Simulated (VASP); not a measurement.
# YSe (I4/mmm) in VASP: single point with PBEsol

Aim: the single point of YSe with PBEsol.

Everything below comes from runs of VASP 6.6.1. Logs are shortened: lines on timing, memory, paths and dates and some standing lists are left out, and cuts for length are marked.

### Step 1. The cell of the first run

It takes space group I4/mmm (No. 139, tetragonal). Conventional cell: a = 4.023 Å, b = 4.023 Å, c = 5.433 Å, α = 90.00°, β = 90.00°, γ = 90.00°. Within 3.6 Å of Y (site symmetry 4/mmm) lie 6 Se at 2.72 to 2.84 Å. Se (site symmetry 4/mmm) has 6 Y at 2.72 to 2.84 Å within 3.6 Å.

### Step 2. Single point, PBEsol (strain along c alone, the other axes held: -4.5 %)

The input, INCAR:

```
SYSTEM = YSe
PREC = Accurate
ENCUT = 520
EDIFF = 1E-6
ISMEAR = 0
SIGMA = 0.1
LREAL = .FALSE.
LASPH = .TRUE.
NELM = 100
ALGO = Normal
ISIF = 2
LWAVE = .FALSE.
LCHARG = .TRUE.
GGA = PS
LELF = .TRUE.
LVHAR = .TRUE.
NBANDS = 25
```

The input, KPOINTS:

```
regular mesh
0
G
  10 10 8
  0 0 0
```

The input, POSCAR:

```
YSe
1.0
    2.8444892406      2.8444892406      0.0000000000
   -2.8444892406      2.8444892406      0.0000000000
    0.0000000000      0.0000000000      5.4329744496
Y Se
2 2
Direct
    0.0000000000      0.0000000000      0.0000000000
    0.5000000000      0.5000000000      0.5000000000
    0.5000000000      0.5000000000      0.0000000000
    0.0000000000      0.0000000000      0.5000000000
```

Potentials or basis: VASP PAW PBE potentials, release 64 (Y_sv, Se).

Run with:

```console
cat potpaw_PBE.64/Y_sv/POTCAR potpaw_PBE.64/Se/POTCAR > POTCAR
mpirun -np 1 vasp_std > vasp.out
```

OUTCAR:

```text
SYSTEM = YSe
   PREC = Accurate
   ENCUT = 520
   EDIFF = 1E-6
   ISMEAR = 0
   LREAL = .FALSE.
   LASPH = .TRUE.
   NELM = 100
   ISIF = 2
   GGA = PS

 ion  position               nearest neighbor table
   1  0.000  0.000  0.000-   4 2.72   4 2.72   3 2.84   3 2.84   3 2.84   3 2.84   2 3.93   2 3.93
                             2 3.93   2 3.93   2 3.93   2 3.93   2 3.93   2 3.93
   2  0.500  0.500  0.500-   3 2.72   3 2.72   4 2.84   4 2.84   4 2.84   4 2.84   1 3.93   1 3.93
                             1 3.93   1 3.93   1 3.93   1 3.93   1 3.93   1 3.93
   3  0.500  0.500  0.000-   2 2.72   2 2.72   1 2.84   1 2.84   1 2.84   1 2.84
   4  0.000  0.000  0.500-   1 2.72   1 2.72   2 2.84   2 2.84   2 2.84   2 2.84

  LATTYP: Found a simple tetragonal cell.
 ALAT       =     4.0227152621
 C/A-ratio  =     1.3505739521

  Lattice vectors:

 A1 = (   2.8444892406,   2.8444892406,   0.0000000000)
 A2 = (  -2.8444892406,   2.8444892406,   0.0000000000)
 A3 = (   0.0000000000,   0.0000000000,   5.4329744496)

Analysis of symmetry for initial positions (statically):
=====================================================================
 Subroutine PRICEL returns following result:

  LATTYP: Found a body centered tetragonal cell.
 ALAT       =     4.0227152621
 C/A-ratio  =     1.3505739521

  Lattice vectors:

 A1 = (   0.0000000000,  -2.8444892406,  -2.7164872248)
 A2 = (   0.0000000000,   2.8444892406,  -2.7164872248)
 A3 = (   2.8444892406,   0.0000000000,   2.7164872248)

   2 primitive cells build up your supercell.

 Routine SETGRP: Setting up the symmetry group for a
 simple tetragonal supercell.

 Subroutine GETGRP returns: Found 16 space group operations
 (whereof 16 operations were pure point group operations)
 out of a pool of 16 trial point group operations.

The static configuration has the point symmetry D_4h.

Analysis of symmetry for dynamics (positions and initial velocities):
=====================================================================
 Subroutine PRICEL returns following result:

  LATTYP: Found a body centered tetragonal cell.
 ALAT       =     4.0227152621
 C/A-ratio  =     1.3505739521

  Lattice vectors:

 A1 = (   0.0000000000,  -2.8444892406,  -2.7164872248)
 A2 = (   0.0000000000,   2.8444892406,  -2.7164872248)
 A3 = (   2.8444892406,   0.0000000000,   2.7164872248)

   2 primitive cells build up your supercell.

 Routine SETGRP: Setting up the symmetry group for a
[... 99 lines left out ...]
   ICHARG =      2    charge: 1-file 2-atom 10-const
   ISPIN  =      1    spin polarized calculation?
   LNONCOLLINEAR =      F non collinear calculations
   LSORBIT =      F    spin-orbit coupling
   LASPH  =      T    aspherical Exc in radial PAW
   ENCUT  =  520.0 eV  38.22 Ry    6.18 a.u.   7.48  7.48 10.10*2*pi/ulx,y,z
   NELM   =    100;   NELMIN=  2; NELMDL= -5     # of ELM steps
   EDIFF  = 0.1E-05   stopping-criterion for ELM
   LREAL  =      F    real-space projection
   EDIFFG = 0.1E-04   stopping-criterion for IOM
   NSW    =      0    number of steps for IOM
   IBRION =     -1    ionic relax: 0-MD 1-quasi-New 2-CG
   NFREE  =      0    steps in history (QN), initial steepest desc. (CG)
   ISIF   =      2    stress and relaxation
   ISYM   =      2    0-nonsym 1-usesym 2-fastsym
   POTIM  = 0.5000    time-step for ionic-motion
   TEBEG  =    0.0;   TEEND  =   0.0 temperature during run
   PSTRESS=    0.0 pullay stress
   NELECT =      34.0000    total number of electrons
   NUPDOWN=      -1.0000    fix difference up-down
   EMIN   =  10.00;   EMAX   =-10.00  energy-range for DOS
   EFERMI =   0.00;   METHOD = LEGACY
   ISMEAR =     0;   SIGMA  =   0.10  broadening in eV -4-tet -1-fermi 0-gaus
   EFERMI_NEDOS =   21; number of points for ismear=-14 and -15
   IALGO  =     38    algorithm
   IMIX   =      4    mixing-type and parameters
     AMIX     =   0.40;   BMIX     =  1.00
     AMIX_MAG =   1.60;   BMIX_MAG =  1.00
  volume/ion in A,a.u.               =      21.98       148.32
  Fermi-wavevector in a.u.,A,eV,Ry     =   1.192731  2.253934 19.355736  1.422606
  Thomas-Fermi vector in A             =   2.328762
   LORBIT       =      0    0 simple, 1 ext, 2 COOP (PROOUT), +10 PAW based schemes
   GGA     = PS    functional components
   LHFCALC =     F    Hartree Fock is set to
   AEXX    =    0.0000 exact exchange contribution
   IVDW    =     0    specifies the selected vdW correction
   LEPSILON=     F    determine dielectric tensor
   LRPA    =     F    only Hartree local field effects (RPA)
 non-spin polarized calculation
 Gauss-broadening in eV      SIGMA  =   0.10
  energy-cutoff  :      520.00
  volume of cell :       87.92
 maximum number of plane-waves:      2413
 NGX is ok and might be reduce to    30
   NGX = 15   NGY = 15   NGZ = 21

 number of electron      33.9999999 magnetization

 Free energy of the ion-electron system (eV)
  ---------------------------------------------------
  ext. energy  EPLUGINS =         0.00000000
  ---------------------------------------------------
  free energy    TOTEN  =       -28.61309006 eV

  energy without entropy =      -28.60320906  energy(sigma->0) =      -28.60814956

 E-fermi :   6.4118     XC(G=0): -10.6673

 val. band max:        6.4022139372   @ k =   0.0000   0.0000   0.0000
 cond. band min:       6.4307135372   @ k =   0.1000   0.1000   0.2500
 fundamental gap:      0.0284996001
 Fermi energy:         6.4117837086

 k-point     1 :       0.0000    0.0000    0.0000
  band No.  band energies     occupation
      1     -36.9150      2.00000
      2     -36.8798      2.00000
      3     -17.2209      2.00000
      4     -17.0395      2.00000
      5     -17.0395      2.00000
      6     -16.9396      2.00000
[... 661 lines left out ...]
     24       9.3043      0.00000
     25       9.3216      0.00000

 [... further k-points ...]
[... 5 lines left out ...]
  --------------------------------------------------------------------------------------
  -------------------------------------------------------------------------------------
  Total        0.7029574      0.7029574      7.1217652      0.0000000      0.0000000      0.0000000
  in kB       12.8104187     12.8104187    129.7842471      0.0000000      0.0000000      0.0000000
  external PRESSURE =      51.8016948 kB  Pullay stress =       0.0000000 kB

 VOLUME and BASIS-vectors are now :
 -----------------------------------------------------------------------------
  energy-cutoff  :      520.00
  volume of cell :       87.92
      direct lattice vectors                 reciprocal lattice vectors
     2.844489241  2.844489241  0.000000000     0.175778482  0.175778482  0.000000000
    -2.844489241  2.844489241  0.000000000    -0.175778482  0.175778482  0.000000000
     0.000000000  0.000000000  5.432974450     0.000000000  0.000000000  0.184061237

 POSITION                                       TOTAL-FORCE (eV/Angst)
 -----------------------------------------------------------------------------------
      0.00000      0.00000      0.00000        -0.000000     -0.000000      0.000000
      0.00000      2.84449      2.71649         0.000000      0.000000      0.000000
      0.00000      2.84449      0.00000         0.000000      0.000000     -0.000000
      0.00000      0.00000      2.71649        -0.000000      0.000000      0.000000
 -----------------------------------------------------------------------------------
    total drift:                               -0.000000      0.000000      0.000000

  FREE ENERGIE OF THE ION-ELECTRON SYSTEM (eV)
  ---------------------------------------------------
  free  energy   TOTEN  =       -28.6130900566 eV

  energy  without entropy=      -28.6032090551  energy(sigma->0) =      -28.60814956
```

OSZICAR:

```text
N       E                     dE             d eps       ncg     rms          rms(c)
DAV:   1     0.168667110983E+03    0.16867E+03   -0.16692E+04  5250   0.130E+03
DAV:   2    -0.174189655427E+02   -0.18609E+03   -0.17826E+03  6464   0.283E+02
DAV:   3    -0.292270907227E+02   -0.11808E+02   -0.11697E+02  8491   0.529E+01
DAV:   4    -0.297979037580E+02   -0.57081E+00   -0.56964E+00  7369   0.936E+00
DAV:   5    -0.298039920644E+02   -0.60883E-02   -0.60875E-02  7345   0.112E+00    0.403E+01
DAV:   6    -0.287366803881E+02    0.10673E+01   -0.20008E+00  6131   0.658E+00    0.273E+01
DAV:   7    -0.286977609414E+02    0.38919E-01   -0.20178E+00  8001   0.643E+00    0.453E+00
DAV:   8    -0.286187066108E+02    0.79054E-01   -0.68991E-01  6179   0.394E+00    0.110E+00
DAV:   9    -0.286130993749E+02    0.56072E-02   -0.55226E-02  7061   0.114E+00    0.215E-01
DAV:  10    -0.286131027330E+02   -0.33581E-05   -0.14882E-03  7104   0.237E-01    0.209E-01
DAV:  11    -0.286130974625E+02    0.52705E-05   -0.33509E-04  7608   0.905E-02    0.891E-02
DAV:  12    -0.286130909511E+02    0.65113E-05   -0.24361E-05  6517   0.293E-02    0.281E-02
DAV:  13    -0.286130900566E+02    0.89446E-06   -0.26364E-06  6040   0.947E-03
   1 F= -.28613090E+02 E0= -.28608150E+02  d E =-.988100E-02
```

stdout:

```text
POSCAR found type information on POSCAR Y Se
 POSCAR found :  2 types and       4 ions
 scaLAPACK will be used
 -----------------------------------------------------------------------------
|                                                                             |
|                                                                             |
|     You enforced a specific xc type in the INCAR file but a different       |
|     I HOPE YOU KNOW WHAT YOU ARE DOING!                                     |
|                                                                             |
 -----------------------------------------------------------------------------

 LDA part: xc-table for (Slater+PW92), standard interpolation
 POSCAR, INCAR and KPOINTS ok, starting setup
 FFT: planning ... GRIDC
 FFT: planning ... GRID_SOFT
 FFT: planning ... GRID
 WAVECAR not read
 entering main loop
```

It took 5.5 min on 1 thread of Intel Xeon Platinum 8375C at 2.90GHz (Ice Lake), shared host; peak memory 0.35 GiB.

Results:

```
Free energy            : -28.6131 eV
Pressure               : 5.2 GPa
Band gap on the k mesh : zero (bands 17 and 18 overlap by 4.18 eV)
```

Stress tensor (GPa, compression positive):
```
 1.28  0.00  0.00
 0.00  1.28  0.00
 0.00  0.00 12.98
```

Caveat: the cell differs from its parent crystal (strain along c alone, the other axes held: -4.5 %); the stress differs along the axes, from 1 to 13 GPa; the PAW data sets were made with another functional, which shifts forces and pressure a little.

The gap in the log of VASP goes by the Fermi energy; the results here count the filled bands.